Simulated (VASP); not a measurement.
# CdAu (P-6m2) in VASP: notebook

Runs on CdAu. Level: PBEsol. Tasks: single point.

Everything below comes from runs of VASP 6.6.1. Logs are shortened: lines on timing, memory, paths and dates and some standing lists are left out, and cuts for length are marked.

## 1. The cell of the first run

The structure is hexagonal, space group P-6m2 (No. 187). The conventional cell has a = 2.745 Å, b = 2.745 Å, c = 4.707 Å, α = 90.00°, β = 90.00°, γ = 120.00°. Within 3.6 Å of Cd (site symmetry -6m2) lie 6 Cd at 2.74 Å and 6 Au at 2.84 Å. Within 3.6 Å of Au (site symmetry -6m2) lie 6 Au at 2.74 Å and 6 Cd at 2.84 Å.

## 2. Single point, PBEsol (15.35 Å³/atom)

File INCAR:

```
SYSTEM = CdAu
PREC = Accurate ; ENCUT = 520
EDIFF = 1E-6 ; ISMEAR = 0
SIGMA = 0.15 ; LREAL = .False.
LASPH = .True. ; NELM = 80
ALGO = Fast ; ISIF = 2
LWAVE = .False. ; LCHARG = .False.
GGA = PS ; NBANDS = 18
```

File KPOINTS:

```
Automatic mesh
0
Gamma
  18 18 12
  0 0 0
```

File POSCAR:

```
CdAu
1.0
    2.7445346031      0.0000000000      0.0000000000
   -1.3722673016      2.3768366879      0.0000000000
    0.0000000000      0.0000000000      4.7074257513
Cd Au
1 1
Direct
    0.0000000000      0.0000000000      0.0000000000
    0.3333333333      0.6666666667      0.5000000000
```

Potentials or basis: VASP PAW PBE potentials, release 64 (Cd, Au).

Started as:

```sh
cat potpaw_PBE.64/Cd/POTCAR potpaw_PBE.64/Au/POTCAR > POTCAR
mpirun -np 1 vasp_std > vasp.out
```

OUTCAR:

```text
SYSTEM = CdAu
   PREC = Accurate
   ENCUT = 520
   EDIFF = 1E-6
   ISMEAR = 0
   LREAL = .False.
   LASPH = .True.
   NELM = 80
   ISIF = 2
   GGA = PS

 ion  position               nearest neighbor table
   1  0.000  0.000  0.000-   2 2.84   2 2.84   2 2.84   2 2.84   2 2.84   2 2.84
   2  0.333  0.667  0.500-   1 2.84   1 2.84   1 2.84   1 2.84   1 2.84   1 2.84

  LATTYP: Found a hexagonal cell.
 ALAT       =     2.7445346031
 C/A-ratio  =     1.7152000000

  Lattice vectors:

 A1 = (   2.7445346031,   0.0000000000,   0.0000000000)
 A2 = (  -1.3722673016,   2.3768366879,   0.0000000000)
 A3 = (   0.0000000000,   0.0000000000,   4.7074257513)

Analysis of symmetry for initial positions (statically):
=====================================================================
 Subroutine PRICEL returns:
 Original cell was already a primitive cell.

 Routine SETGRP: Setting up the symmetry group for a
 hexagonal supercell.

 Subroutine GETGRP returns: Found 12 space group operations
 (whereof 12 operations were pure point group operations)
 out of a pool of 24 trial point group operations.

The static configuration has the point symmetry D_3h.

Analysis of symmetry for dynamics (positions and initial velocities):
=====================================================================
 Subroutine PRICEL returns:
 Original cell was already a primitive cell.

 Routine SETGRP: Setting up the symmetry group for a
 hexagonal supercell.

 Subroutine GETGRP returns: Found 12 space group operations
 (whereof 12 operations were pure point group operations)
 out of a pool of 24 trial point group operations.

The dynamic configuration has the point symmetry D_3h.

 Subroutine INISYM returns: Found 12 space group operations
 (whereof 12 operations are pure point group operations),
 and found     1 'primitive' translations

----------------------------------------------------------------------------------------

                                     Primitive cell

  volume of cell :      30.7080

  direct lattice vectors                    reciprocal lattice vectors
     2.744534603  0.000000000  0.000000000     0.364360500  0.210363633  0.000000000
    -1.372267302  2.376836688  0.000000000     0.000000000  0.420727265  0.000000000
     0.000000000  0.000000000  4.707425751     0.000000000  0.000000000  0.212430329

  length of vectors
     2.744534603  2.744534603  4.707425751     0.420727265  0.420727265  0.212430329

  position of ions in fractional coordinates (direct lattice)
     0.000000000  0.000000000  0.000000000
     0.333333333  0.666666667  0.500000000

  ion indices of the primitive-cell ions
   primitive index   ion index
                 1           1
                 2           2

----------------------------------------------------------------------------------------

 KPOINTS: Automatic mesh

Automatic generation of k-mesh.
 Grid dimensions read from file:
 generate k-points for:   18   18   12

 Generating k-lattice:

  Cartesian coordinates                     Fractional coordinates (reciprocal lattice)
     0.020242250  0.011686868  0.000000000     0.055555556  0.000000000  0.000000000
     0.000000000  0.023373737  0.000000000     0.000000000  0.055555556  0.000000000
     0.000000000  0.000000000  0.017702527     0.000000000  0.000000000  0.083333333

  Length of vectors
     0.023373737  0.023373737  0.017702527

  Shift w.r.t. Gamma in fractional coordinates (k-lattice)
     0.000000000  0.000000000  0.000000000

 Subroutine IBZKPT returns following result:
 ===========================================

 Found    259 irreducible k-points:

 Following reciprocal coordinates:
            Coordinates               Weight
  0.000000  0.000000  0.000000      1.000000
  0.055556  0.000000  0.000000      6.000000
  0.111111  0.000000  0.000000      6.000000
  0.166667  0.000000  0.000000      6.000000
  0.222222  0.000000  0.000000      6.000000
  0.277778 -0.000000  0.000000      6.000000
[... 16 lines left out ...]
  0.333333  0.111111  0.000000     12.000000
  0.388889  0.111111  0.000000     12.000000
 [... further k-points ...]
   k-points           NKPTS =    259   k-points in BZ     NKDIM =    259   number of bands    NBANDS=     18
   number of dos      NEDOS =    301   number of ions     NIONS =      2
   total plane-waves  NPLWV =  14400
   dimension x,y,z NGX =    20 NGY =   20 NGZ =   36
   dimension x,y,z NGXF=    40 NGYF=   40 NGZF=   72
   ions per type =               1   1
   NGX,Y,Z   is equivalent  to a cutoff of  12.11, 12.11, 12.71 a.u.
   NGXF,Y,Z  is equivalent  to a cutoff of  24.23, 24.23, 25.43 a.u.
 SYSTEM =  CdAu
   PREC   = accura    normal or accurate (medium, high low for compatibility)
   ISTART =      0    job   : 0-new  1-cont  2-samecut
   ICHARG =      2    charge: 1-file 2-atom 10-const
   ISPIN  =      1    spin polarized calculation?
   LNONCOLLINEAR =      F non collinear calculations
   LSORBIT =      F    spin-orbit coupling
   LASPH  =      T    aspherical Exc in radial PAW
   ENCUT  =  520.0 eV  38.22 Ry    6.18 a.u.   5.10  5.10  8.75*2*pi/ulx,y,z
   NELM   =     80;   NELMIN=  2; NELMDL= -5     # of ELM steps
   EDIFF  = 0.1E-05   stopping-criterion for ELM
   LREAL  =      F    real-space projection
   EDIFFG = 0.1E-04   stopping-criterion for IOM
   NSW    =      0    number of steps for IOM
   IBRION =     -1    ionic relax: 0-MD 1-quasi-New 2-CG
   NFREE  =      0    steps in history (QN), initial steepest desc. (CG)
   ISIF   =      2    stress and relaxation
   ISYM   =      2    0-nonsym 1-usesym 2-fastsym
   POTIM  = 0.5000    time-step for ionic-motion
   TEBEG  =    0.0;   TEEND  =   0.0 temperature during run
   PSTRESS=    0.0 pullay stress
   NELECT =      23.0000    total number of electrons
   NUPDOWN=      -1.0000    fix difference up-down
   EMIN   =  10.00;   EMAX   =-10.00  energy-range for DOS
   EFERMI =   0.00;   METHOD = LEGACY
   ISMEAR =     0;   SIGMA  =   0.15  broadening in eV -4-tet -1-fermi 0-gaus
   EFERMI_NEDOS =   21; number of points for ismear=-14 and -15
   IALGO  =     68    algorithm
   IMIX   =      4    mixing-type and parameters
     AMIX     =   0.40;   BMIX     =  1.00
     AMIX_MAG =   1.60;   BMIX_MAG =  1.00
  volume/ion in A,a.u.               =      15.35       103.61
  Fermi-wavevector in a.u.,A,eV,Ry     =   1.486735  2.809522 30.074063  2.210381
  Thomas-Fermi vector in A             =   2.599984
   LORBIT       =      0    0 simple, 1 ext, 2 COOP (PROOUT), +10 PAW based schemes
   GGA     = PS    functional components
   LHFCALC =     F    Hartree Fock is set to
   AEXX    =    0.0000 exact exchange contribution
   IVDW    =     0    specifies the selected vdW correction
   LEPSILON=     F    determine dielectric tensor
   LRPA    =     F    only Hartree local field effects (RPA)
 non-spin polarized calculation
 RMM-DIIS sequential band-by-band and
 Gauss-broadening in eV      SIGMA  =   0.15
  energy-cutoff  :      520.00
  volume of cell :       30.71
 maximum number of plane-waves:       845
   NGX = 11   NGY = 11   NGZ = 17

 number of electron      23.0000007 magnetization

 Free energy of the ion-electron system (eV)
  ---------------------------------------------------
  ext. energy  EPLUGINS =         0.00000000
  ---------------------------------------------------
  free energy    TOTEN  =        -4.78309786 eV

  energy without entropy =       -4.77646203  energy(sigma->0) =       -4.77977994

 E-fermi :   8.6490     XC(G=0): -13.3332

 val. band max:        8.6124076759   @ k =   0.3889   0.2222   0.4167
 cond. band min:       8.6543227048   @ k =   0.3889   0.1111   0.3333
 fundamental gap:      0.0419150289
 Fermi energy:         8.6489978561

 k-point     1 :       0.0000    0.0000    0.0000
  band No.  band energies     occupation
      1      -3.0625      2.00000
      2      -2.4637      2.00000
      3      -1.4697      2.00000
      4      -1.4697      2.00000
      5      -0.4117      2.00000
      6      -0.4117      2.00000
[... 10 lines left out ...]
     17      26.7545      0.00000
     18      26.7545      0.00000

 k-point     2 :       0.0556    0.0000    0.0000
  band No.  band energies     occupation
      1      -2.9587      2.00000
      2      -2.4142      2.00000
      3      -1.4957      2.00000
      4      -1.4241      2.00000
      5      -0.4720      2.00000
      6      -0.4238      2.00000
[... 10 lines left out ...]
     17      25.9862      0.00000
     18      26.5250      0.00000

 k-point     3 :       0.1111    0.0000    0.0000
  band No.  band energies     occupation
      1      -2.6623      2.00000
      2      -2.2810      2.00000
      3      -1.5517      2.00000
      4      -1.2910      2.00000
      5      -0.6402      2.00000
      6      -0.4585      2.00000
[... 10 lines left out ...]
     17      24.6446      0.00000
     18      26.7715      0.00000

 k-point     4 :       0.1667    0.0000    0.0000
  band No.  band energies     occupation
      1      -2.2808      2.00000
      2      -2.0959      2.00000
      3      -1.5236      2.00000
      4      -1.0821      2.00000
      5      -0.8831      2.00000
      6      -0.5114      2.00000
[... 375 lines left out ...]
      4      -0.8157      2.00000
      5      -0.6405      2.00000
      6       0.9425      2.00000
[... 10 lines left out ...]
     17      21.1889      0.00000
     18      23.5741      0.00000

 k-point    23 :       0.3333    0.1111    0.0000
  band No.  band energies     occupation
      1      -2.4313      2.00000
      2      -1.8249      2.00000
      3      -1.1527      2.00000
      4      -0.8796      2.00000
      5      -0.3656      2.00000
      6       1.1967      2.00000
[... 10 lines left out ...]
     17      19.8292      0.00000
     18      22.9869      0.00000

 k-point    24 :       0.3889    0.1111    0.0000
  band No.  band energies     occupation
      1      -2.5158      2.00000
      2      -1.9257      2.00000
      3      -1.0621      2.00000
      4      -0.9204      2.00000
      5      -0.1860      2.00000
      6       1.1935      2.00000
[... 10 lines left out ...]
     17      18.7943      0.00000
     18      22.6377      0.00000

 [... further k-points ...]

------------------------ aborting loop because EDIFF is reached ----------------------------------------

  FORCE on cell =-STRESS in cart. coord.  units (eV):
  Direction    XX          YY          ZZ          XY          YZ          ZX
  --------------------------------------------------------------------------------------
  -------------------------------------------------------------------------------------
  Total        7.3624141      7.3624141      4.5664025     -0.0000000      0.0000000      0.0000000
  in kB      384.1309411    384.1309412    238.2501806     -0.0000000      0.0000000      0.0000000
  external PRESSURE =     335.5040209 kB  Pullay stress =       0.0000000 kB

 VOLUME and BASIS-vectors are now :
 -----------------------------------------------------------------------------
  energy-cutoff  :      520.00
  volume of cell :       30.71
      direct lattice vectors                 reciprocal lattice vectors
     2.744534603  0.000000000  0.000000000     0.364360500  0.210363633  0.000000000
    -1.372267302  2.376836688  0.000000000     0.000000000  0.420727265  0.000000000
     0.000000000  0.000000000  4.707425751     0.000000000  0.000000000  0.212430329

 POSITION                                       TOTAL-FORCE (eV/Angst)
 -----------------------------------------------------------------------------------
      0.00000      0.00000      0.00000         0.000000      0.000000      0.000000
     -0.00000      1.58456      2.35371        -0.000000      0.000000      0.000000
 -----------------------------------------------------------------------------------
    total drift:                                0.000000     -0.000000     -0.000000

  FREE ENERGIE OF THE ION-ELECTRON SYSTEM (eV)
  ---------------------------------------------------
  free  energy   TOTEN  =        -4.7830978586 eV

  energy  without entropy=       -4.7764620280  energy(sigma->0) =       -4.77977994
```

It took 49 s on 1 thread of Intel Xeon 6975P-C (Granite Rapids), shared host; peak memory 0.25 GiB.

What came out:

```yaml
Free_energy: -4.7831 eV
Pressure: 33.6 GPa
Band_gap_on_the_k_mesh: zero (an odd number of electrons rules out a gap without spin polarisation)
```

Stress tensor (GPa, compression positive):
```
38.41  0.00  0.00
 0.00 38.41  0.00
 0.00  0.00 23.83
```

Levels at points of the mesh, in eV from the Fermi level:
```
           k point  band 9  band 10  band 11  band 12  band 13  band 14  band 15  band 16
(0.00, 0.00, 0.00)   -5.57    -3.67    -3.67    -3.35     0.73    14.26    15.10    16.89
(0.50, 0.00, 0.00)   -4.06    -2.29    -2.27     0.23     4.53     5.11     6.90     9.53
(0.00, 0.00, 0.50)   -5.48    -5.48    -3.69    -3.69     7.98     9.39    14.31    15.42
(0.50, 0.00, 0.50)   -4.33    -2.27    -2.21    -1.04     2.44     3.12    11.61    12.23
```

Caveat: the stress differs along the axes, from 24 to 38 GPa; the PAW data sets were made with another functional, which shifts forces and pressure a little; spin-orbit coupling is left out, which moves the levels of the heavy elements.

## 3. Single point, PBEsol (16.33 Å³/atom)

This run uses another cell than the first one, of 16.33 Å³/atom.

File INCAR:

```
SYSTEM = CdAu
PREC = Accurate ; ENCUT = 520
EDIFF = 1E-7 ; ISMEAR = 0
SIGMA = 0.15 ; LREAL = .False.
LASPH = .True. ; NELM = 60
ALGO = Fast ; ISIF = 2
LWAVE = .False. ; LCHARG = .True.
GGA = PS ; LELF = .True.
LVHAR = .True. ; NBANDS = 18
```

KPOINTS is that of step 2.

File POSCAR:

```
CdAu
1.0
    2.9766507831      0.0000000000      0.0000000000
   -1.4883253916      2.5778551964      0.0000000000
    0.0000000000      0.0000000000      4.2560152897
Cd Au
1 1
Direct
    0.0000000000      0.0000000000      0.0000000000
    0.3333333333      0.6666666667      0.5000000000
```

Potentials or basis: VASP PAW PBE potentials, release 64 (Cd, Au).

Started as:

```sh
cat potpaw_PBE.64/Cd/POTCAR potpaw_PBE.64/Au/POTCAR > POTCAR
mpirun -np 1 vasp_std > vasp.out
```

OUTCAR:

```text
SYSTEM = CdAu
   PREC = Accurate
   ENCUT = 520
   EDIFF = 1E-7
   ISMEAR = 0
   LREAL = .False.
   LASPH = .True.
   NELM = 60
   ISIF = 2
   GGA = PS

 ion  position               nearest neighbor table
   1  0.000  0.000  0.000-   2 2.74   2 2.74   2 2.74   2 2.74   2 2.74   2 2.74
   2  0.333  0.667  0.500-   1 2.74   1 2.74   1 2.74   1 2.74   1 2.74   1 2.74

  LATTYP: Found a hexagonal cell.
 ALAT       =     2.9766507831
 C/A-ratio  =     1.4298000000

  Lattice vectors:

[... 694 lines left out ...]

  FORCE on cell =-STRESS in cart. coord.  units (eV):
  Direction    XX          YY          ZZ          XY          YZ          ZX
  --------------------------------------------------------------------------------------
  -------------------------------------------------------------------------------------
  Total        3.6194212      3.6194212      5.6359494     -0.0000000      0.0000000      0.0000000
  in kB      177.5661298    177.5661298    276.4955098     -0.0000000      0.0000000      0.0000000
  external PRESSURE =     210.5425898 kB  Pullay stress =       0.0000000 kB

 VOLUME and BASIS-vectors are now :
 -----------------------------------------------------------------------------
  energy-cutoff  :      520.00
  volume of cell :       32.66
      direct lattice vectors                 reciprocal lattice vectors
     2.976650783  0.000000000  0.000000000     0.335948041  0.193959692  0.000000000
    -1.488325392  2.577855196  0.000000000     0.000000000  0.387919384  0.000000000
     0.000000000  0.000000000  4.256015290     0.000000000  0.000000000  0.234961562

 POSITION                                       TOTAL-FORCE (eV/Angst)
 -----------------------------------------------------------------------------------
      0.00000      0.00000      0.00000         0.000000     -0.000000      0.000000
     -0.00000      1.71857      2.12801        -0.000000      0.000000      0.000000
 -----------------------------------------------------------------------------------
    total drift:                               -0.000000      0.000000     -0.000000

  FREE ENERGIE OF THE ION-ELECTRON SYSTEM (eV)
  ---------------------------------------------------
  free  energy   TOTEN  =        -5.0878550942 eV

  energy  without entropy=       -5.0826354453  energy(sigma->0) =       -5.08524527
```

OSZICAR:

```text
N       E                     dE             d eps       ncg     rms          rms(c)
DAV:   1     0.154985204443E+03    0.15499E+03   -0.12607E+04  9604   0.127E+03
DAV:   2    -0.242713698446E+01   -0.15741E+03   -0.15133E+03  9626   0.318E+02
DAV:   3    -0.556358726985E+01   -0.31365E+01   -0.31272E+01 11000   0.509E+01
DAV:   4    -0.557315923999E+01   -0.95720E-02   -0.95711E-02 10480   0.257E+00
DAV:   5    -0.557322519480E+01   -0.65955E-04   -0.65955E-04 10344   0.232E-01    0.126E+01
RMM:   6    -0.514145205727E+01    0.43177E+00   -0.78736E-01  9365   0.716E+00    0.774E+00
RMM:   7    -0.509309654165E+01    0.48356E-01   -0.81797E-02  9596   0.239E+00    0.327E+00
RMM:   8    -0.508813354845E+01    0.49630E-02   -0.86974E-03 10231   0.107E+00    0.212E-01
RMM:   9    -0.508786782236E+01    0.26573E-03   -0.99699E-04 10547   0.291E-01    0.102E-01
RMM:  10    -0.508785375898E+01    0.14063E-04   -0.14401E-04 10588   0.962E-02    0.431E-02
RMM:  11    -0.508785486827E+01   -0.11093E-05   -0.20650E-05 10659   0.374E-02    0.134E-02
RMM:  12    -0.508785514812E+01   -0.27985E-06   -0.43027E-06 10651   0.160E-02    0.398E-03
RMM:  13    -0.508785509421E+01    0.53904E-07   -0.90055E-07  9659   0.678E-03
   1 F= -.50878551E+01 E0= -.50852453E+01  d E =-.521965E-02
```

stdout:

```text
POSCAR found type information on POSCAR CdAu
 POSCAR found :  2 types and       2 ions
 scaLAPACK will be used
 -----------------------------------------------------------------------------
|                                                                             |
|                                                                             |
|     You enforced a specific xc type in the INCAR file but a different       |
|     I HOPE YOU KNOW WHAT YOU ARE DOING!                                     |
|                                                                             |
 -----------------------------------------------------------------------------

 LDA part: xc-table for (Slater+PW92), standard interpolation
 POSCAR, INCAR and KPOINTS ok, starting setup
 FFT: planning ... GRIDC
 FFT: planning ... GRID_SOFT
 FFT: planning ... GRID
 WAVECAR not read
 entering main loop
```

Wall time 50 s (1 thread of Intel Xeon 6975P-C (Granite Rapids), shared host); peak memory 0.28 GiB.

Results:

| Item | Value |
| --- | --- |
| Free energy | -5.0879 eV |
| Pressure | 21.1 GPa |
| Band gap on the k mesh | zero (an odd number of electrons rules out a gap without spin polarisation) |

Caveat: the stress differs along the axes, from 18 to 28 GPa; the PAW data sets were made with another functional, which shifts forces and pressure a little; spin-orbit coupling is left out, which moves the levels of the heavy elements.

The gap in the log of VASP goes by the Fermi energy; the results here count the filled bands.